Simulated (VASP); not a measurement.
# CsSnI3 (Pm-3m) in VASP: single point with r2SCAN

Aim: the single point of CsSnI3 with r2SCAN.

Program: VASP 6.6.1. These are calculated values, not measurements. Logs are shortened: lines on timing, memory, paths and dates and some standing lists are left out, and cuts for length are marked.

## 1. The cell of the first run

Symmetry: Pm-3m, No. 221, cubic system. The conventional cell has a = 6.206 Å, b = 6.206 Å, c = 6.206 Å, α = 90.00°, β = 90.00°, γ = 90.00°. Cs (site symmetry m-3m) has 12 I at 4.39 Å and 8 Sn at 5.37 Å within 5.8 Å. Within 4.1 Å of I (site symmetry 4/mmm) lie 2 Sn at 3.10 Å. Sn (site symmetry m-3m) has 6 I at 3.10 Å within 4.1 Å.

## 2. Single point, r2SCAN

Input file POSCAR:

```
CsSnI3
1.0
    6.2057000000      0.0000000000      0.0000000000
    0.0000000000      6.2057000000      0.0000000000
    0.0000000000      0.0000000000      6.2057000000
Cs I Sn
1 3 1
Direct
    0.0000000000      0.0000000000      0.0000000000
    0.5000000000      0.5000000000      0.0000000000
    0.5000000000      0.0000000000      0.5000000000
    0.0000000000      0.5000000000      0.5000000000
    0.5000000000      0.5000000000      0.5000000000
```

Input file INCAR.step1:

```
SYSTEM = CsSnI3
PREC = Accurate
ENCUT = 520
ISMEAR = -1
SIGMA = 0.02
LREAL = .FALSE.
LASPH = .TRUE.
NELM = 80
NBANDS = 30
GGA = PE
ALGO = Normal
EDIFF = 1E-4
LWAVE = .TRUE.
LCHARG = .FALSE.
```

Input file INCAR.step2:

```
SYSTEM = CsSnI3
PREC = Accurate
ENCUT = 520
EDIFF = 1E-7
ISMEAR = -1
SIGMA = 0.02
LREAL = .FALSE.
LASPH = .TRUE.
NELM = 80
ALGO = Normal
ISIF = 2
LWAVE = .FALSE.
LCHARG = .FALSE.
METAGGA = R2SCAN
LMIXTAU = .TRUE.
NBANDS = 30
ISTART = 1
```

Input file KPOINTS:

```
Automatic mesh
0
G
  4 4 4
  0 0 0
```

Potentials or basis: VASP PAW PBE potentials, release 64 (Cs_sv, I, Sn_d).

On the command line:

```console
> cat potpaw_PBE.64/Cs_sv/POTCAR potpaw_PBE.64/I/POTCAR potpaw_PBE.64/Sn_d/POTCAR > POTCAR
> cp INCAR.step1 INCAR
> mpirun -np 1 vasp_std > vasp.out
> cp INCAR.step2 INCAR
> mpirun -np 1 vasp_std > vasp.out
```

OUTCAR:

```text
SYSTEM = CsSnI3
   PREC = Accurate
   ENCUT = 520
   EDIFF = 1E-7
   ISMEAR = -1
   LREAL = .FALSE.
   LASPH = .TRUE.
   NELM = 80
   ISIF = 2
   METAGGA = R2SCAN
   ISTART = 1

 ion  position               nearest neighbor table
   1  0.000  0.000  0.000-
   2  0.500  0.500  0.000-   5 3.10   5 3.10
   3  0.500  0.000  0.500-   5 3.10   5 3.10
   4  0.000  0.500  0.500-   5 3.10   5 3.10
   5  0.500  0.500  0.500-   2 3.10   3 3.10   4 3.10   2 3.10   3 3.10   4 3.10

  LATTYP: Found a simple cubic cell.
 ALAT       =     6.2057000000

  Lattice vectors:

 A1 = (   6.2057000000,   0.0000000000,   0.0000000000)
 A2 = (   0.0000000000,   6.2057000000,   0.0000000000)
 A3 = (   0.0000000000,   0.0000000000,   6.2057000000)

Analysis of symmetry for initial positions (statically):
=====================================================================
 Subroutine PRICEL returns:
 Original cell was already a primitive cell.

 Routine SETGRP: Setting up the symmetry group for a
 simple cubic supercell.

 Subroutine GETGRP returns: Found 48 space group operations
 (whereof 48 operations were pure point group operations)
 out of a pool of 48 trial point group operations.

The static configuration has the point symmetry O_h .

Analysis of symmetry for dynamics (positions and initial velocities):
=====================================================================
 Subroutine PRICEL returns:
 Original cell was already a primitive cell.

 Routine SETGRP: Setting up the symmetry group for a
 simple cubic supercell.

 Subroutine GETGRP returns: Found 48 space group operations
 (whereof 48 operations were pure point group operations)
 out of a pool of 48 trial point group operations.

The dynamic configuration has the point symmetry O_h .

 Subroutine INISYM returns: Found 48 space group operations
 (whereof 48 operations are pure point group operations),
 and found     1 'primitive' translations

----------------------------------------------------------------------------------------

                                     Primitive cell

  volume of cell :     238.9859

  direct lattice vectors                    reciprocal lattice vectors
     6.205700000  0.000000000  0.000000000     0.161142176  0.000000000  0.000000000
     0.000000000  6.205700000  0.000000000     0.000000000  0.161142176  0.000000000
     0.000000000  0.000000000  6.205700000     0.000000000  0.000000000  0.161142176

  length of vectors
     6.205700000  6.205700000  6.205700000     0.161142176  0.161142176  0.161142176

  position of ions in fractional coordinates (direct lattice)
     0.000000000  0.000000000  0.000000000
     0.500000000  0.500000000  0.000000000
     0.500000000  0.000000000  0.500000000
     0.000000000  0.500000000  0.500000000
     0.500000000  0.500000000  0.500000000

  ion indices of the primitive-cell ions
   primitive index   ion index
                 1           1
                 2           2
                 3           3
                 4           4
                 5           5

----------------------------------------------------------------------------------------

 KPOINTS: Automatic mesh

Automatic generation of k-mesh.
 Grid dimensions read from file:
 generate k-points for:    4    4    4

 Generating k-lattice:

  Cartesian coordinates                     Fractional coordinates (reciprocal lattice)
     0.040285544  0.000000000  0.000000000     0.250000000  0.000000000  0.000000000
     0.000000000  0.040285544  0.000000000     0.000000000  0.250000000  0.000000000
     0.000000000  0.000000000  0.040285544     0.000000000  0.000000000  0.250000000

  Length of vectors
     0.040285544  0.040285544  0.040285544

  Shift w.r.t. Gamma in fractional coordinates (k-lattice)
     0.000000000  0.000000000  0.000000000

 Subroutine IBZKPT returns following result:
 ===========================================

 Found     10 irreducible k-points:

 Following reciprocal coordinates:
            Coordinates               Weight
  0.000000  0.000000  0.000000      1.000000
  0.250000  0.000000  0.000000      6.000000
  0.500000  0.000000  0.000000      3.000000
  0.250000  0.250000  0.000000     12.000000
  0.500000  0.250000  0.000000     12.000000
  0.500000  0.500000  0.000000      3.000000
  0.250000  0.250000  0.250000      8.000000
  0.500000  0.250000  0.250000     12.000000
  0.500000  0.500000  0.250000      6.000000
  0.500000  0.500000  0.500000      1.000000
   k-points           NKPTS =     10   k-points in BZ     NKDIM =     10   number of bands    NBANDS=     30
   number of dos      NEDOS =    301   number of ions     NIONS =      5
   total plane-waves  NPLWV = 110592
   dimension x,y,z NGX =    48 NGY =   48 NGZ =   48
   dimension x,y,z NGXF=    96 NGYF=   96 NGZF=   96
   ions per type =               1   3   1
   NGX,Y,Z   is equivalent  to a cutoff of  12.86, 12.86, 12.86 a.u.
   NGXF,Y,Z  is equivalent  to a cutoff of  25.72, 25.72, 25.72 a.u.
 SYSTEM =  CsSnI3
   PREC   = accura    normal or accurate (medium, high low for compatibility)
   ISTART =      1    job   : 0-new  1-cont  2-samecut
   ICHARG =      0    charge: 1-file 2-atom 10-const
   ISPIN  =      1    spin polarized calculation?
   LNONCOLLINEAR =      F non collinear calculations
   LSORBIT =      F    spin-orbit coupling
   LASPH  =      T    aspherical Exc in radial PAW
   ENCUT  =  520.0 eV  38.22 Ry    6.18 a.u.  11.54 11.54 11.54*2*pi/ulx,y,z
   NELM   =     80;   NELMIN=  2; NELMDL=  0     # of ELM steps
   EDIFF  = 0.1E-06   stopping-criterion for ELM
   LREAL  =      F    real-space projection
   EDIFFG = 0.1E-05   stopping-criterion for IOM
   NSW    =      0    number of steps for IOM
   IBRION =     -1    ionic relax: 0-MD 1-quasi-New 2-CG
   NFREE  =      0    steps in history (QN), initial steepest desc. (CG)
   ISIF   =      2    stress and relaxation
   ISYM   =      2    0-nonsym 1-usesym 2-fastsym
   POTIM  = 0.5000    time-step for ionic-motion
   TEBEG  =    0.0;   TEEND  =   0.0 temperature during run
   PSTRESS=    0.0 pullay stress
   NELECT =      44.0000    total number of electrons
   NUPDOWN=      -1.0000    fix difference up-down
   EMIN   =  10.00;   EMAX   =-10.00  energy-range for DOS
   EFERMI =   0.00;   METHOD = LEGACY
   ISMEAR =    -1;   SIGMA  =   0.02  broadening in eV -4-tet -1-fermi 0-gaus
   EFERMI_NEDOS =   21; number of points for ismear=-14 and -15
   IALGO  =     38    algorithm
   IMIX   =      4    mixing-type and parameters
     AMIX     =   0.40;   BMIX     =  1.00
     AMIX_MAG =   1.60;   BMIX_MAG =  1.00
  volume/ion in A,a.u.               =      47.80       322.55
  Fermi-wavevector in a.u.,A,eV,Ry     =   0.931326  1.759950 11.801253  0.867368
  Thomas-Fermi vector in A             =   2.057807
   LORBIT       =      0    0 simple, 1 ext, 2 COOP (PROOUT), +10 PAW based schemes
   METAGGA = R2SCAN    functional components
   LHFCALC =     F    Hartree Fock is set to
   AEXX    =    0.0000 exact exchange contribution
   IVDW    =     0    specifies the selected vdW correction
   LEPSILON=     F    determine dielectric tensor
   LRPA    =     F    only Hartree local field effects (RPA)
 non-spin polarized calculation
  energy-cutoff  :      520.00
  volume of cell :      238.99
 maximum number of plane-waves:      6488
 NGX is ok and might be reduce to    48
   NGX = 23   NGY = 23   NGZ = 23

 number of electron      43.9999983 magnetization

 Free energy of the ion-electron system (eV)
  ---------------------------------------------------
  ext. energy  EPLUGINS =         0.00000000
  ---------------------------------------------------
  free energy    TOTEN  =      -128.62685421 eV

  energy without entropy =     -128.62685355  energy(sigma->0) =     -128.62685388

 E-fermi :   3.0493     XC(G=0):  -7.9057

 val. band max:        2.8495814380   @ k =   0.5000   0.5000   0.5000
 cond. band min:       3.2710476069   @ k =   0.5000   0.5000   0.5000
 fundamental gap:      0.4214661689
 Fermi energy:         3.0493282207

 k-point     1 :       0.0000    0.0000    0.0000
  band No.  band energies     occupation
      1     -20.2781      2.00000
      2     -20.1216      2.00000
      3     -20.1216      2.00000
      4     -20.0947      2.00000
      5     -20.0947      2.00000
      6     -20.0947      2.00000
[... 22 lines left out ...]
     29       7.8007      0.00000
     30       7.8007      0.00000

 k-point     2 :       0.2500    0.0000    0.0000
  band No.  band energies     occupation
      1     -20.2779      2.00000
      2     -20.1216      2.00000
      3     -20.1207      2.00000
      4     -20.0948      2.00000
      5     -20.0948      2.00000
      6     -20.0947      2.00000
[... 22 lines left out ...]
     29       7.0401      0.00000
     30       7.7212      0.00000

 k-point     3 :       0.5000    0.0000    0.0000
  band No.  band energies     occupation
      1     -20.2776      2.00000
      2     -20.1216      2.00000
      3     -20.1198      2.00000
      4     -20.0948      2.00000
      5     -20.0948      2.00000
      6     -20.0947      2.00000
[... 22 lines left out ...]
     29       7.4184      0.00000
     30       7.4251      0.00000

 k-point     4 :       0.2500    0.2500    0.0000
  band No.  band energies     occupation
      1     -20.2777      2.00000
      2     -20.1211      2.00000
      3     -20.1202      2.00000
      4     -20.0948      2.00000
      5     -20.0948      2.00000
      6     -20.0948      2.00000
[... 154 lines left out ...]
     29       7.6902      0.00000
     30       7.7698      0.00000

 k-point     9 :       0.5000    0.5000    0.2500
  band No.  band energies     occupation
      1     -20.2771      2.00000
      2     -20.1198      2.00000
      3     -20.1189      2.00000
      4     -20.0950      2.00000
      5     -20.0949      2.00000
      6     -20.0949      2.00000
[... 22 lines left out ...]
     29       7.4363      0.00000
     30       8.0118      0.00000

 k-point    10 :       0.5000    0.5000    0.5000
  band No.  band energies     occupation
      1     -20.2769      2.00000
      2     -20.1189      2.00000
      3     -20.1189      2.00000
      4     -20.0950      2.00000
      5     -20.0950      2.00000
      6     -20.0950      2.00000
[... 22 lines left out ...]
     29       7.1332      0.00000
     30       8.3572      0.00000

------------------------ aborting loop because EDIFF is reached ----------------------------------------

  FORCE on cell =-STRESS in cart. coord.  units (eV):
  Direction    XX          YY          ZZ          XY          YZ          ZX
  --------------------------------------------------------------------------------------
  -------------------------------------------------------------------------------------
  Total        0.4775349      0.4775349      0.4775349      0.0000000      0.0000000      0.0000000
  in kB        3.2014254      3.2014254      3.2014254      0.0000000      0.0000000      0.0000000
  external PRESSURE =       3.2014254 kB  Pullay stress =       0.0000000 kB

 VOLUME and BASIS-vectors are now :
 -----------------------------------------------------------------------------
  energy-cutoff  :      520.00
  volume of cell :      238.99
      direct lattice vectors                 reciprocal lattice vectors
     6.205700000  0.000000000  0.000000000     0.161142176  0.000000000  0.000000000
     0.000000000  6.205700000  0.000000000     0.000000000  0.161142176  0.000000000
     0.000000000  0.000000000  6.205700000     0.000000000  0.000000000  0.161142176

 POSITION                                       TOTAL-FORCE (eV/Angst)
 -----------------------------------------------------------------------------------
      0.00000      0.00000      0.00000         0.000000      0.000000      0.000000
      3.10285      3.10285      0.00000         0.000000      0.000000      0.000000
      3.10285      0.00000      3.10285         0.000000      0.000000      0.000000
      0.00000      3.10285      3.10285         0.000000      0.000000      0.000000
      3.10285      3.10285      3.10285         0.000000      0.000000      0.000000
 -----------------------------------------------------------------------------------
    total drift:                                0.000000     -0.000000     -0.000000

  FREE ENERGIE OF THE ION-ELECTRON SYSTEM (eV)
  ---------------------------------------------------
  free  energy   TOTEN  =      -128.6268542143 eV

  energy  without entropy=     -128.6268535512  energy(sigma->0) =     -128.62685388
```

Wall time 4.8 min (1 thread of Intel Xeon Platinum 8375C at 2.90GHz (Ice Lake), shared host); peak memory 0.4 GiB.

Results:

```yaml
Free_energy: -128.6269 eV
Pressure: 0.3 GPa
Band_gap_on_the_k_mesh: 0.42 eV, direct
```

Caveat: the PAW data sets were made with another functional, which shifts forces and pressure a little; spin-orbit coupling is left out, which moves the levels of the heavy elements.
